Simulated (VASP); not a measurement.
# MgAl15N16 (a cell with a defect) in VASP: further runs

The runs below take MgAl15N16 (a cell with a defect) through single point, relaxation of the atoms, with PBE.

Program: VASP 6.6.1. These are calculated values, not measurements. Logs are shortened: lines on timing, memory, paths and dates and some standing lists are left out, and cuts for length are marked.

## 1. The cell of the first run

The cell holds a defect, 32 atoms: a = 6.260 Å, b = 6.260 Å, c = 10.035 Å, α = 90.00°, β = 90.00°, γ = 120.00°.

## 2. Single point, PBE

Contents of INCAR:

```
PREC     = Accurate       # precision mode
ENCUT    = 520            # plane-wave cutoff, eV
EDIFF    = 1E-6           # SCF threshold, eV
ISMEAR   = -1             # smearing method
SIGMA    = 0.01           # smearing width, eV
LREAL    = Auto         
LASPH    = True           # aspherical terms in the spheres
NELM     = 120            # most SCF steps
ALGO     = Normal         # electronic algorithm
ISIF     = 2              # what is computed and relaxed
LWAVE    = False          # write WAVECAR
LCHARG   = True           # write CHGCAR
GGA      = PE             # functional
LELF     = True           # ELF
LVHAR    = True         
NBANDS   = 86             # bands
GGA_COMPAT= False
```

Contents of KPOINTS:

```
Automatic mesh
0
Gamma
  1 1 1
  0.25 0.25 0.25
```

Contents of POSCAR:

```
MgAl15N16
1.0
    6.2595139128      0.0000000578      0.0000000000
   -3.1297570064      5.4208980350      0.0000000000
    0.0000000000      0.0000000000     10.0348065929
Al Mg N
15 1 16
Direct
    0.3325334917      0.1633966312      0.2472495107
    0.3350192021      0.1656469139      0.7506255251
    0.1656653291      0.3330353462      0.9986489314
    0.3317286148      0.6665195704      0.2487444432
    0.1640051728      0.8315546354      0.4999177349
    0.3348177154      0.6685170703      0.7503537862
    0.1636437173      0.8317115887      0.9989423187
    0.8289201118      0.1646047978      0.2491514398
    0.6679426782      0.3347694584      0.4995707871
    0.8326093924      0.1665456283      0.7501329765
    0.6659086251      0.3349954230      0.9989312615
    0.8312859339      0.6660102374      0.2492846324
    0.6635806045      0.8375586459      0.4982177838
    0.8327573271      0.6676358425      0.7488306993
    0.6656030739      0.8331460108      0.9995439125
    0.1638889588      0.3334323025      0.4982884029
    0.3418877476      0.1571672833      0.4352391574
    0.1659103493      0.3300068290      0.1895202117
    0.3314332516      0.1666517575      0.9409087630
    0.1700655471      0.3325711964      0.7029829181
    0.3381636001      0.6858801049      0.4354324314
    0.1640159424      0.8291736697      0.1873348147
    0.3314689224      0.6684992868      0.9407331013
    0.1676281182      0.8321372526      0.6902147008
    0.8140865061      0.1611181167      0.4347733681
    0.6670849071      0.3329840594      0.1872806501
    0.8302472781      0.1679516318      0.9407437789
    0.6686719942      0.3331054282      0.6900523484
    0.8298167872      0.6689613828      0.4395226407
    0.6659583209      0.8300608832      0.1879815258
    0.8304903968      0.6682526109      0.9383409175
    0.6678430636      0.8334888916      0.6896368569
```

Potentials or basis: VASP PAW PBE potentials, release 64 (Al, Mg, N).

Launch:

```console
cat potpaw_PBE.64/Al/POTCAR potpaw_PBE.64/Mg/POTCAR potpaw_PBE.64/N/POTCAR > POTCAR
mpirun -np 1 vasp_std > vasp.out
```

OUTCAR:

```text
PREC = Accurate
   ENCUT = 520
   EDIFF = 1E-6
   ISMEAR = -1
   LREAL = Auto
   LASPH = True
   NELM = 120
   ISIF = 2
   GGA = PE

 ion  position               nearest neighbor table
   1  0.333  0.163  0.247-  17 1.89  18 1.90  22 1.91  26 1.91   7 3.07  11 3.08   3 3.09   8 3.10
                             4 3.11   5 3.11  16 3.12   9 3.12  12 3.13  12 3.13   4 3.15   8 3.16
   2  0.335  0.166  0.751-  20 1.86  24 1.91  28 1.91  19 1.91  11 3.07   7 3.08   3 3.09   9 3.10
                             5 3.10   6 3.11  10 3.11  16 3.13  14 3.13  14 3.13  10 3.15   6 3.15
   3  0.166  0.333  0.999-  19 1.89  27 1.91  23 1.91  18 1.92  10 3.08   6 3.08   2 3.09   1 3.09
                             4 3.09   8 3.11  11 3.13   7 3.13  15 3.13  15 3.13   7 3.13  11 3.13
   4  0.332  0.667  0.249-  21 1.88  22 1.89  30 1.91  18 1.92  13 3.08  15 3.09  16 3.09   7 3.09
                             3 3.09   5 3.10   1 3.11   8 3.11  12 3.13  12 3.13   8 3.14   1 3.15
   5  0.164  0.832  0.500-  21 1.85  17 1.88  24 1.91  29 1.91  14 3.08  12 3.09   6 3.10   4 3.10
                             2 3.10   9 3.11  13 3.11   1 3.11  16 3.12  16 3.14  13 3.15   9 3.15
   6  0.335  0.669  0.750-  20 1.88  24 1.89  32 1.91  23 1.91  15 3.08   7 3.08   3 3.08  13 3.09
                             5 3.10   2 3.11  16 3.11  10 3.12  14 3.12  14 3.14  10 3.14   2 3.15
   7  0.164  0.832  0.999-  23 1.89  22 1.89  31 1.91  19 1.91   1 3.07   2 3.08   6 3.08  14 3.08
                             4 3.09  12 3.09  11 3.11  15 3.12   3 3.13   3 3.13  15 3.14  11 3.15
   8  0.829  0.165  0.249-  25 1.86  26 1.89  30 1.91  18 1.92  13 3.06  15 3.08   9 3.09  16 3.09
                            11 3.09   1 3.10   3 3.11   4 3.11  12 3.13  12 3.13   4 3.14   1 3.16
   9  0.668  0.335  0.500-  25 1.85  17 1.88  29 1.91  28 1.91  14 3.08  12 3.09   8 3.09  10 3.09
                            13 3.10   2 3.10   5 3.11  16 3.11   1 3.12  16 3.15   5 3.15  13 3.16
  10  0.833  0.167  0.750-  20 1.89  28 1.89  32 1.90  27 1.91   3 3.08  15 3.09  11 3.09  13 3.09
                             9 3.09  16 3.10   2 3.11   6 3.12  14 3.12  14 3.14   6 3.14   2 3.15
  11  0.666  0.335  0.999-  27 1.89  26 1.89  19 1.90  31 1.91   2 3.07   1 3.08  12 3.09  10 3.09
                            14 3.09   8 3.09   7 3.11  15 3.12   3 3.13   3 3.13  15 3.14   7 3.15
[... 9 lines left out ...]
                             6 3.11   1 3.12   5 3.12  13 3.12   2 3.13  13 3.14   5 3.14   9 3.15
  17  0.342  0.157  0.435-   5 1.88   9 1.88   1 1.89  16 2.02
  18  0.166  0.330  0.190-   1 1.90   3 1.92   4 1.92   8 1.92
  19  0.331  0.167  0.941-   3 1.89  11 1.90   7 1.91   2 1.91
  20  0.170  0.333  0.703-   2 1.86   6 1.88  10 1.89  16 2.05
  21  0.338  0.686  0.435-   5 1.85  13 1.87   4 1.88  16 2.01
  22  0.164  0.829  0.187-   7 1.89   4 1.89  12 1.91   1 1.91
[... 8 lines left out ...]
  31  0.830  0.668  0.938-  15 1.89  14 1.90   7 1.91  11 1.91
  32  0.668  0.833  0.690-  14 1.89  10 1.90   6 1.91  13 1.92

  LATTYP: Found a hexagonal cell.
 ALAT       =     6.2595139128
 C/A-ratio  =     1.6031287306

  Lattice vectors:

 A1 = (   6.2595139128,   0.0000000578,   0.0000000000)
 A2 = (  -3.1297570064,   5.4208980350,   0.0000000000)
 A3 = (   0.0000000000,   0.0000000000,  10.0348065929)

Analysis of symmetry for initial positions (statically):
=====================================================================
 Subroutine PRICEL returns:
 Original cell was already a primitive cell.

 Routine SETGRP: Setting up the symmetry group for a
 hexagonal supercell.

 Subroutine GETGRP returns: Found  1 space group operations
 (whereof  1 operations were pure point group operations)
 out of a pool of 24 trial point group operations.

The static configuration has the point symmetry C_1 .

Analysis of symmetry for dynamics (positions and initial velocities):
=====================================================================
 Subroutine PRICEL returns:
 Original cell was already a primitive cell.

 Routine SETGRP: Setting up the symmetry group for a
 hexagonal supercell.

 Subroutine GETGRP returns: Found  1 space group operations
 (whereof  1 operations were pure point group operations)
 out of a pool of 24 trial point group operations.

The dynamic configuration has the point symmetry C_1 .

 Subroutine INISYM returns: Found  1 space group operations
 (whereof  1 operations are pure point group operations),
 and found     1 'primitive' translations

----------------------------------------------------------------------------------------

                                     Primitive cell

  volume of cell :     340.5029

  direct lattice vectors                    reciprocal lattice vectors
     6.259513913  0.000000058  0.000000000     0.159756813  0.092235641  0.000000000
    -3.129757006  5.420898035  0.000000000    -0.000000002  0.184471279  0.000000000
     0.000000000  0.000000000 10.034806593     0.000000000  0.000000000  0.099653141

  length of vectors
     6.259513913  6.259513913 10.034806593     0.184471279  0.184471279  0.099653141

  position of ions in fractional coordinates (direct lattice)
     0.332533492  0.163396631  0.247249511
     0.335019202  0.165646914  0.750625525
     0.165665329  0.333035346  0.998648931
     0.331728615  0.666519570  0.248744443
     0.164005173  0.831554635  0.499917735
     0.334817715  0.668517070  0.750353786
[... 24 lines left out ...]
     0.830490397  0.668252611  0.938340917
     0.667843064  0.833488892  0.689636857

  ion indices of the primitive-cell ions
   primitive index   ion index
                 1           1
                 2           2
                 3           3
                 4           4
                 5           5
                 6           6
[... 24 lines left out ...]
                31          31
                32          32

----------------------------------------------------------------------------------------

 KPOINTS: Automatic mesh

Automatic generation of k-mesh.
 Grid dimensions read from file:
 generate k-points for:    1    1    1

 Generating k-lattice:

  Cartesian coordinates                     Fractional coordinates (reciprocal lattice)
     0.159756813  0.092235641  0.000000000     1.000000000 -0.000000000  0.000000000
    -0.000000002  0.184471279  0.000000000     0.000000000  1.000000000  0.000000000
     0.000000000  0.000000000  0.099653141     0.000000000  0.000000000  1.000000000

  Length of vectors
     0.184471279  0.184471279  0.099653141

  Shift w.r.t. Gamma in fractional coordinates (k-lattice)
     0.250000000  0.250000000  0.250000000

 Subroutine IBZKPT returns following result:
 ===========================================

 Found      6 irreducible k-points:

 Following reciprocal coordinates:
            Coordinates               Weight
  0.250000  0.250000  0.250000      2.000000
 -0.250000  0.500000  0.250000      2.000000
  0.500000  0.250000  0.250000      2.000000
 -0.250000 -0.250000  0.250000      2.000000
  0.250000  0.500000  0.250000      2.000000
  0.500000 -0.250000  0.250000      2.000000
   k-points           NKPTS =      6   k-points in BZ     NKDIM =      6   number of bands    NBANDS=     86
   number of dos      NEDOS =    301   number of ions     NIONS =     32
   total plane-waves  NPLWV = 184320
   dimension x,y,z NGX =    48 NGY =   48 NGZ =   80
   dimension x,y,z NGXF=    96 NGYF=   96 NGZF=  160
   ions per type =              15   1  16
   NGX,Y,Z   is equivalent  to a cutoff of  12.75, 12.75, 13.25 a.u.
   NGXF,Y,Z  is equivalent  to a cutoff of  25.50, 25.50, 26.51 a.u.
 SYSTEM =  unknown system
   PREC   = accura    normal or accurate (medium, high low for compatibility)
   ISTART =      0    job   : 0-new  1-cont  2-samecut
   ICHARG =      2    charge: 1-file 2-atom 10-const
   ISPIN  =      1    spin polarized calculation?
   LNONCOLLINEAR =      F non collinear calculations
   LSORBIT =      F    spin-orbit coupling
   LASPH  =      T    aspherical Exc in radial PAW
   ENCUT  =  520.0 eV  38.22 Ry    6.18 a.u.  11.64 11.64 18.66*2*pi/ulx,y,z
   NELM   =    120;   NELMIN=  2; NELMDL= -5     # of ELM steps
   EDIFF  = 0.1E-05   stopping-criterion for ELM
   LREAL  =      T    real-space projection
   EDIFFG = 0.1E-04   stopping-criterion for IOM
   NSW    =      0    number of steps for IOM
[... 5 lines left out ...]
   TEBEG  =    0.0;   TEEND  =   0.0 temperature during run
   PSTRESS=    0.0 pullay stress
   NELECT =     127.0000    total number of electrons
   NUPDOWN=      -1.0000    fix difference up-down
   EMIN   =  10.00;   EMAX   =-10.00  energy-range for DOS
   EFERMI =   0.00;   METHOD = LEGACY
   ISMEAR =    -1;   SIGMA  =   0.01  broadening in eV -4-tet -1-fermi 0-gaus
   EFERMI_NEDOS =   21; number of points for ismear=-14 and -15
   IALGO  =     38    algorithm
   IMIX   =      4    mixing-type and parameters
     AMIX     =   0.40;   BMIX     =  1.00
     AMIX_MAG =   1.60;   BMIX_MAG =  1.00
  volume/ion in A,a.u.               =      10.64        71.81
  Fermi-wavevector in a.u.,A,eV,Ry     =   1.178426  2.226903 18.894257  1.388689
  Thomas-Fermi vector in A             =   2.314755
   LORBIT       =      0    0 simple, 1 ext, 2 COOP (PROOUT), +10 PAW based schemes
   GGA     = PE    functional components
   LHFCALC =     F    Hartree Fock is set to
   AEXX    =    0.0000 exact exchange contribution
   IVDW    =     0    specifies the selected vdW correction
   LEPSILON=     F    determine dielectric tensor
   LRPA    =     F    only Hartree local field effects (RPA)
 non-spin polarized calculation
  energy-cutoff  :      520.00
  volume of cell :      340.50
 maximum number of plane-waves:      9148
 NGX is ok and might be reduce to    48
   NGX = 23   NGY = 23   NGZ = 37

 number of electron     126.9999994 magnetization

 Free energy of the ion-electron system (eV)
  ---------------------------------------------------
  ext. energy  EPLUGINS =         0.00000000
  ---------------------------------------------------
  free energy    TOTEN  =      -235.38937313 eV

  energy without entropy =     -235.37655577  energy(sigma->0) =     -235.38296445

 E-fermi :   5.5588     XC(G=0): -10.8159

 val. band max:        5.5577387341   @ k =   0.5000  -0.2500   0.2500
 cond. band min:       5.5651586327   @ k =  -0.2500  -0.2500   0.2500
 fundamental gap:      0.0074198986
 Fermi energy:         5.5587977785

 k-point     1 :       0.2500    0.2500    0.2500
  band No.  band energies     occupation
      1      -8.7528      2.00000
      2      -8.3232      2.00000
      3      -8.1589      2.00000
      4      -8.0833      2.00000
      5      -7.8061      2.00000
      6      -7.7039      2.00000
[... 457 lines left out ...]
     74      12.5133      0.00000
     75      12.7887      0.00000
 [bands above 75 left out]

------------------------ aborting loop because EDIFF is reached ----------------------------------------

  FORCE on cell =-STRESS in cart. coord.  units (eV):
  Direction    XX          YY          ZZ          XY          YZ          ZX
  --------------------------------------------------------------------------------------
  -------------------------------------------------------------------------------------
  Total        3.2532853      1.3715133      9.8104167     -1.5361022      0.0658727      0.2887686
  in kB       15.3077684      6.4534173     46.1612097     -7.2278619      0.3099524      1.3587502
  external PRESSURE =      22.6407984 kB  Pullay stress =       0.0000000 kB

 VOLUME and BASIS-vectors are now :
 -----------------------------------------------------------------------------
  energy-cutoff  :      520.00
  volume of cell :      340.50
      direct lattice vectors                 reciprocal lattice vectors
     6.259513913  0.000000058  0.000000000     0.159756813  0.092235641  0.000000000
    -3.129757006  5.420898035  0.000000000    -0.000000002  0.184471279  0.000000000
     0.000000000  0.000000000 10.034806593     0.000000000  0.000000000  0.099653141

 POSITION                                       TOTAL-FORCE (eV/Angst)
 -----------------------------------------------------------------------------------
      1.57011      0.88576      2.48110         0.141059     -0.032308      0.112741
      1.57862      0.89796      7.53238         0.142441     -0.086475     -0.005287
     -0.00534      1.80535     10.02125        -0.145792      0.057456     -0.006314
     -0.00958      3.61313      2.49610         0.119496     -0.050075     -0.049611
     -1.57597      4.50777      5.01658        -0.159299      0.249279      0.015194
      0.00350      3.62396      7.52966         0.081587     -0.063387      0.028309
[... 24 lines left out ...]
      3.10700      3.62253      9.41607         0.170078     -0.101101     -0.010808
      1.57176      4.51826      6.92037        -0.182135      0.112275     -0.089009
 -----------------------------------------------------------------------------------
    total drift:                               -0.008906      0.002549      0.020933

  FREE ENERGIE OF THE ION-ELECTRON SYSTEM (eV)
  ---------------------------------------------------
  free  energy   TOTEN  =      -235.3893731337 eV

  energy  without entropy=     -235.3765557695  energy(sigma->0) =     -235.38296445
```

Run time: 14 min. Hardware: 1 thread of Intel Xeon 8259CL, shared host; peak memory 0.49 GiB.

Results:

```yaml
Free_energy: -235.3894 eV
Pressure: 2.3 GPa
Largest_force: 0.330 eV/Å
Band_gap_on_the_k_mesh: zero (an odd number of electrons rules out a gap without spin polarisation)
```

Forces on the atoms (eV/Å):
```
Al   0.141 -0.032  0.113
Al   0.142 -0.086 -0.005
Al  -0.146  0.057 -0.006
Al   0.119 -0.050 -0.050
Al  -0.159  0.249  0.015
Al   0.082 -0.063  0.028
Al  -0.125  0.089  0.000
Al   0.148 -0.054 -0.195
Al  -0.329  0.014  0.022
Al   0.137 -0.042  0.076
Al  -0.082  0.054  0.013
Al   0.126 -0.099 -0.006
Al   0.028 -0.129  0.121
Al   0.139 -0.075  0.022
Al  -0.106  0.084 -0.008
Mg   0.130  0.022  0.046
N    0.105 -0.080 -0.013
N   -0.206  0.127  0.015
N    0.185 -0.102 -0.001
N   -0.305  0.079 -0.048
N    0.237 -0.051 -0.068
N   -0.183  0.107  0.014
N    0.180 -0.092 -0.017
N   -0.167  0.074  0.002
N    0.091 -0.155  0.046
N   -0.166  0.105  0.032
N    0.183 -0.136 -0.035
N   -0.154  0.085 -0.018
N    0.131 -0.054 -0.011
N   -0.164  0.142  0.016
N    0.170 -0.101 -0.011
N   -0.182  0.112 -0.089
```

Caveat: the k points lie up to 1.16 Å⁻¹ apart, too coarse for converged energies and pressures of a metal.

[end of part 1 of 2]
